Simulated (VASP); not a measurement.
# PIr2 (Fm-3m) in VASP: single point with PBEsol

Aim: the single point of PIr2 with PBEsol.

Program: VASP 6.6.1. These are calculated values, not measurements. Logs are shortened: lines on timing, memory, paths and dates and some standing lists are left out, and cuts for length are marked.

**1. The cell of the first run**

It takes space group Fm-3m (No. 225, cubic). Conventional cell: a = 5.533 Å, b = 5.533 Å, c = 5.533 Å, α = 90.00°, β = 90.00°, γ = 90.00°. Within 3.2 Å of P (site symmetry m-3m) lie 8 Ir at 2.40 Å. Within 3.2 Å of Ir (site symmetry -43m) lie 4 P at 2.40 Å and 6 Ir at 2.77 Å.

**2. Single point, PBEsol (14.11 Å³/atom)**

INCAR

```
SYSTEM = PIr2
PREC = Accurate
ENCUT = 560
EDIFF = 1E-6
ISMEAR = 0
SIGMA = 0.05
LREAL = .FALSE.
LASPH = .TRUE.
NELM = 120
ALGO = Normal
ISIF = 2
LWAVE = .FALSE.
LCHARG = .TRUE.
GGA = PS
LELF = .TRUE.
LVHAR = .TRUE.
NBANDS = 26
GGA_COMPAT = .FALSE.
```

KPOINTS

```
Automatic mesh
0
G
  10 10 10
  0 0 0
```

POSCAR

```
PIr2
1.0
    0.0000000000      2.7663943588      2.7663943588
    2.7663943588      0.0000000000      2.7663943588
    2.7663943588      2.7663943588      0.0000000000
P Ir
1 2
Direct
    0.0000000000      0.0000000000      0.0000000000
    0.2500000000      0.2500000000      0.2500000000
    0.7500000000      0.7500000000      0.7500000000
```

Potentials or basis: VASP PAW PBE potentials, release 64 (P, Ir_sv_GW).

The run is started by

```
$ cat potpaw_PBE.64/P/POTCAR potpaw_PBE.64/Ir_sv_GW/POTCAR > POTCAR
$ mpirun -np 1 vasp_std > vasp.out
```

OUTCAR:

```text
SYSTEM = PIr2
   PREC = Accurate
   ENCUT = 560
   EDIFF = 1E-6
   ISMEAR = 0
   LREAL = .FALSE.
   LASPH = .TRUE.
   NELM = 120
   ISIF = 2
   GGA = PS

 ion  position               nearest neighbor table
   1  0.000  0.000  0.000-   3 2.40   3 2.40   3 2.40   2 2.40   3 2.40   2 2.40   2 2.40   2 2.40

   2  0.250  0.250  0.250-   1 2.40   1 2.40   1 2.40   1 2.40   3 2.77   3 2.77   3 2.77   3 2.77
                             3 2.77   3 2.77
   3  0.750  0.750  0.750-   1 2.40   1 2.40   1 2.40   1 2.40   2 2.77   2 2.77   2 2.77   2 2.77
                             2 2.77   2 2.77

  LATTYP: Found a face centered cubic cell.
 ALAT       =     5.5327887176

  Lattice vectors:

 A1 = (   0.0000000000,   2.7663943588,   2.7663943588)
 A2 = (   2.7663943588,   0.0000000000,   2.7663943588)
 A3 = (   2.7663943588,   2.7663943588,   0.0000000000)

Analysis of symmetry for initial positions (statically):
=====================================================================
 Subroutine PRICEL returns:
 Original cell was already a primitive cell.

 Routine SETGRP: Setting up the symmetry group for a
 face centered cubic supercell.

 Subroutine GETGRP returns: Found 48 space group operations
 (whereof 48 operations were pure point group operations)
 out of a pool of 48 trial point group operations.

The static configuration has the point symmetry O_h .

Analysis of symmetry for dynamics (positions and initial velocities):
=====================================================================
 Subroutine PRICEL returns:
 Original cell was already a primitive cell.

 Routine SETGRP: Setting up the symmetry group for a
 face centered cubic supercell.

 Subroutine GETGRP returns: Found 48 space group operations
 (whereof 48 operations were pure point group operations)
 out of a pool of 48 trial point group operations.

The dynamic configuration has the point symmetry O_h .

 Subroutine INISYM returns: Found 48 space group operations
 (whereof 48 operations are pure point group operations),
 and found     1 'primitive' translations

----------------------------------------------------------------------------------------

                                     Primitive cell

  volume of cell :      42.3421

  direct lattice vectors                    reciprocal lattice vectors
     0.000000000  2.766394359  2.766394359    -0.180740681  0.180740681  0.180740681
     2.766394359  0.000000000  2.766394359     0.180740681 -0.180740681  0.180740681
     2.766394359  2.766394359  0.000000000     0.180740681  0.180740681 -0.180740681

  length of vectors
     3.912272421  3.912272421  3.912272421     0.313052042  0.313052042  0.313052042

  position of ions in fractional coordinates (direct lattice)
     0.000000000  0.000000000  0.000000000
     0.250000000  0.250000000  0.250000000
     0.750000000  0.750000000  0.750000000

  ion indices of the primitive-cell ions
   primitive index   ion index
                 1           1
                 2           2
                 3           3

----------------------------------------------------------------------------------------

 KPOINTS: Automatic mesh

Automatic generation of k-mesh.
 Grid dimensions read from file:
 generate k-points for:   10   10   10

 Generating k-lattice:

  Cartesian coordinates                     Fractional coordinates (reciprocal lattice)
    -0.018074068  0.018074068  0.018074068     0.100000000  0.000000000  0.000000000
     0.018074068 -0.018074068  0.018074068     0.000000000  0.100000000  0.000000000
     0.018074068  0.018074068 -0.018074068     0.000000000  0.000000000  0.100000000

  Length of vectors
     0.031305204  0.031305204  0.031305204

  Shift w.r.t. Gamma in fractional coordinates (k-lattice)
     0.000000000  0.000000000  0.000000000

 Subroutine IBZKPT returns following result:
 ===========================================

 Found     47 irreducible k-points:

 Following reciprocal coordinates:
            Coordinates               Weight
  0.000000  0.000000  0.000000      1.000000
  0.100000  0.000000  0.000000      8.000000
  0.200000  0.000000  0.000000      8.000000
  0.300000  0.000000  0.000000      8.000000
  0.400000  0.000000  0.000000      8.000000
  0.500000  0.000000  0.000000      4.000000
[... 16 lines left out ...]
  0.300000  0.300000  0.000000      6.000000
  0.400000  0.300000  0.000000     24.000000
 [... further k-points ...]
   k-points           NKPTS =     47   k-points in BZ     NKDIM =     47   number of bands    NBANDS=     26
   number of dos      NEDOS =    301   number of ions     NIONS =      3
   total plane-waves  NPLWV =  27000
   dimension x,y,z NGX =    30 NGY =   30 NGZ =   30
   dimension x,y,z NGXF=    60 NGYF=   60 NGZF=   60
   ions per type =               1   2
   NGX,Y,Z   is equivalent  to a cutoff of  12.75, 12.75, 12.75 a.u.
   NGXF,Y,Z  is equivalent  to a cutoff of  25.50, 25.50, 25.50 a.u.
 SYSTEM =  PIr2
   PREC   = accura    normal or accurate (medium, high low for compatibility)
   ISTART =      0    job   : 0-new  1-cont  2-samecut
   ICHARG =      2    charge: 1-file 2-atom 10-const
   ISPIN  =      1    spin polarized calculation?
   LNONCOLLINEAR =      F non collinear calculations
   LSORBIT =      F    spin-orbit coupling
   LASPH  =      T    aspherical Exc in radial PAW
   ENCUT  =  560.0 eV  41.16 Ry    6.42 a.u.   7.55  7.55  7.55*2*pi/ulx,y,z
   NELM   =    120;   NELMIN=  2; NELMDL= -5     # of ELM steps
   EDIFF  = 0.1E-05   stopping-criterion for ELM
   LREAL  =      F    real-space projection
   EDIFFG = 0.1E-04   stopping-criterion for IOM
   NSW    =      0    number of steps for IOM
   IBRION =     -1    ionic relax: 0-MD 1-quasi-New 2-CG
   NFREE  =      0    steps in history (QN), initial steepest desc. (CG)
   ISIF   =      2    stress and relaxation
   ISYM   =      2    0-nonsym 1-usesym 2-fastsym
   POTIM  = 0.5000    time-step for ionic-motion
   TEBEG  =    0.0;   TEEND  =   0.0 temperature during run
   PSTRESS=    0.0 pullay stress
   NELECT =      39.0000    total number of electrons
   NUPDOWN=      -1.0000    fix difference up-down
   EMIN   =  10.00;   EMAX   =-10.00  energy-range for DOS
   EFERMI =   0.00;   METHOD = LEGACY
   ISMEAR =     0;   SIGMA  =   0.05  broadening in eV -4-tet -1-fermi 0-gaus
   EFERMI_NEDOS =   21; number of points for ismear=-14 and -15
   IALGO  =     38    algorithm
   IMIX   =      4    mixing-type and parameters
     AMIX     =   0.40;   BMIX     =  1.00
     AMIX_MAG =   1.60;   BMIX_MAG =  1.00
  volume/ion in A,a.u.               =      14.11        95.25
  Fermi-wavevector in a.u.,A,eV,Ry     =   1.592840  3.010032 34.519895  2.537141
  Thomas-Fermi vector in A             =   2.691163
   LORBIT       =      0    0 simple, 1 ext, 2 COOP (PROOUT), +10 PAW based schemes
   GGA     = PS    functional components
   LHFCALC =     F    Hartree Fock is set to
   AEXX    =    0.0000 exact exchange contribution
   IVDW    =     0    specifies the selected vdW correction
   LEPSILON=     F    determine dielectric tensor
   LRPA    =     F    only Hartree local field effects (RPA)
 non-spin polarized calculation
 Gauss-broadening in eV      SIGMA  =   0.05
  energy-cutoff  :      560.00
  volume of cell :       42.34
 maximum number of plane-waves:      1296
   NGX = 15   NGY = 15   NGZ = 15

 number of electron      38.9999999 magnetization

 Free energy of the ion-electron system (eV)
  ---------------------------------------------------
  ext. energy  EPLUGINS =         0.00000000
  ---------------------------------------------------
  free energy    TOTEN  =       -27.86601866 eV

  energy without entropy =      -27.86581456  energy(sigma->0) =      -27.86591661

 E-fermi :  11.5205     XC(G=0): -13.4981

 val. band max:       11.4528889379   @ k =   0.5000   0.5000   0.0000
 cond. band min:      11.5876007455   @ k =   0.4000   0.3000   0.0000
 fundamental gap:      0.1347118076
 Fermi energy:        11.5205050030

 k-point     1 :       0.0000    0.0000    0.0000
  band No.  band energies     occupation
      1     -80.8108      2.00000
      2     -80.7591      2.00000
      3     -37.7828      2.00000
      4     -37.7828      2.00000
      5     -37.7828      2.00000
      6     -37.4988      2.00000
[... 18 lines left out ...]
     25      16.5008      0.00000
     26      16.5008      0.00000

 k-point     2 :       0.1000    0.0000    0.0000
  band No.  band energies     occupation
      1     -80.8099      2.00000
      2     -80.7609      2.00000
      3     -37.7778      2.00000
      4     -37.7767      2.00000
      5     -37.7767      2.00000
      6     -37.5080      2.00000
[... 18 lines left out ...]
     25      17.1819      0.00000
     26      17.1819      0.00000

 k-point     3 :       0.2000    0.0000    0.0000
  band No.  band energies     occupation
      1     -80.8069      2.00000
      2     -80.7646      2.00000
      3     -37.7608      2.00000
      4     -37.7574      2.00000
      5     -37.7574      2.00000
      6     -37.5325      2.00000
[... 18 lines left out ...]
     25      18.2959      0.00000
     26      18.2959      0.00000

 k-point     4 :       0.3000    0.0000    0.0000
  band No.  band energies     occupation
      1     -80.8010      2.00000
      2     -80.7699      2.00000
      3     -37.7331      2.00000
      4     -37.7270      2.00000
      5     -37.7270      2.00000
      6     -37.5682      2.00000
[... 18 lines left out ...]
     25      19.1707      0.00000
     26      19.1707      0.00000

 k-point     5 :       0.4000    0.0000    0.0000
  band No.  band energies     occupation
      1     -80.7932      2.00000
      2     -80.7771      2.00000
      3     -37.6974      2.00000
      4     -37.6884      2.00000
      5     -37.6884      2.00000
      6     -37.6100      2.00000
[... 18 lines left out ...]
     25      19.5715      0.00000
     26      19.5715      0.00000

 k-point     6 :       0.5000    0.0000    0.0000
  band No.  band energies     occupation
      1     -80.7851      2.00000
      2     -80.7851      2.00000
      3     -37.6597      2.00000
      4     -37.6499      2.00000
      5     -37.6469      2.00000
      6     -37.6469      2.00000
[... 427 lines left out ...]
 k-point    21 :      -0.3000    0.2000    0.0000
  band No.  band energies     occupation
      1     -80.7935      2.00000
      2     -80.7771      2.00000
      3     -37.8170      2.00000
      4     -37.6699      2.00000
      5     -37.6625      2.00000
      6     -37.6335      2.00000
[... 18 lines left out ...]
     25      19.4057      0.00000
     26      21.3527      0.00000

 k-point    22 :      -0.2000    0.2000    0.0000
  band No.  band energies     occupation
      1     -80.7995      2.00000
      2     -80.7716      2.00000
      3     -37.8126      2.00000
      4     -37.6807      2.00000
      5     -37.6756      2.00000
      6     -37.6203      2.00000
[... 18 lines left out ...]
     25      18.7560      0.00000
     26      21.1694      0.00000

 k-point    23 :       0.3000    0.3000    0.0000
  band No.  band energies     occupation
      1     -80.8003      2.00000
      2     -80.7706      2.00000
      3     -37.8103      2.00000
      4     -37.8103      2.00000
      5     -37.7439      2.00000
      6     -37.5574      2.00000
[... 18 lines left out ...]
     25      20.3566      0.00000
     26      20.3566      0.00000

 k-point    24 :       0.4000    0.3000    0.0000
  band No.  band energies     occupation
      1     -80.7968      2.00000
      2     -80.7738      2.00000
      3     -37.8089      2.00000
      4     -37.8082      2.00000
      5     -37.7922      2.00000
      6     -37.5102      2.00000
[... 18 lines left out ...]
     25      20.4716      0.00000
     26      20.7744      0.00000

 [... further k-points ...]

------------------------ aborting loop because EDIFF is reached ----------------------------------------

  FORCE on cell =-STRESS in cart. coord.  units (eV):
  Direction    XX          YY          ZZ          XY          YZ          ZX
  --------------------------------------------------------------------------------------
  -------------------------------------------------------------------------------------
  Total       -0.3129654     -0.3129654     -0.3129654     -0.0000000     -0.0000000     -0.0000000
  in kB      -11.8422611    -11.8422611    -11.8422611     -0.0000000     -0.0000000     -0.0000000
  external PRESSURE =     -11.8422611 kB  Pullay stress =       0.0000000 kB

 VOLUME and BASIS-vectors are now :
 -----------------------------------------------------------------------------
  energy-cutoff  :      560.00
  volume of cell :       42.34
      direct lattice vectors                 reciprocal lattice vectors
     0.000000000  2.766394359  2.766394359    -0.180740681  0.180740681  0.180740681
     2.766394359  0.000000000  2.766394359     0.180740681 -0.180740681  0.180740681
     2.766394359  2.766394359  0.000000000     0.180740681  0.180740681 -0.180740681

 POSITION                                       TOTAL-FORCE (eV/Angst)
 -----------------------------------------------------------------------------------
      0.00000      0.00000      0.00000         0.000000      0.000000      0.000000
      1.38320      1.38320      1.38320         0.000000      0.000000      0.000000
      4.14959      4.14959      4.14959        -0.000000     -0.000000     -0.000000
 -----------------------------------------------------------------------------------
    total drift:                               -0.000000      0.000000      0.000000

  FREE ENERGIE OF THE ION-ELECTRON SYSTEM (eV)
  ---------------------------------------------------
  free  energy   TOTEN  =       -27.8660186593 eV

  energy  without entropy=      -27.8658145637  energy(sigma->0) =      -27.86591661
```

It took 44 s on 1 thread of Intel Xeon Platinum 8488C (Sapphire Rapids), shared host; peak memory 0.21 GiB.

What came out:

```yaml
Free_energy: -27.8660 eV
Pressure: -1.2 GPa
Band_gap_on_the_k_mesh: zero (an odd number of electrons rules out a gap without spin polarisation)
```

Levels at points of the mesh, in eV from the Fermi level:
```csv
k point,band 17,band 18,band 19,band 20,band 21,band 22,band 23,band 24
"(0.00, 0.00, 0.00)",-0.55,0.38,1.62,1.62,4.43,4.43,4.43,4.98
"(0.50, 0.00, 0.00)",-2.84,-2.64,-2.64,-2.53,3.77,4.43,4.43,8.14
"(0.50, 0.50, 0.00)",-2.46,-0.89,-0.89,-0.07,1.47,1.73,5.44,6.52
```

Caveat: the PAW data sets were made with another functional, which shifts forces and pressure a little; spin-orbit coupling is left out, which moves the levels of the heavy elements.

The gap in the log of VASP goes by the Fermi energy; the results here count the filled bands.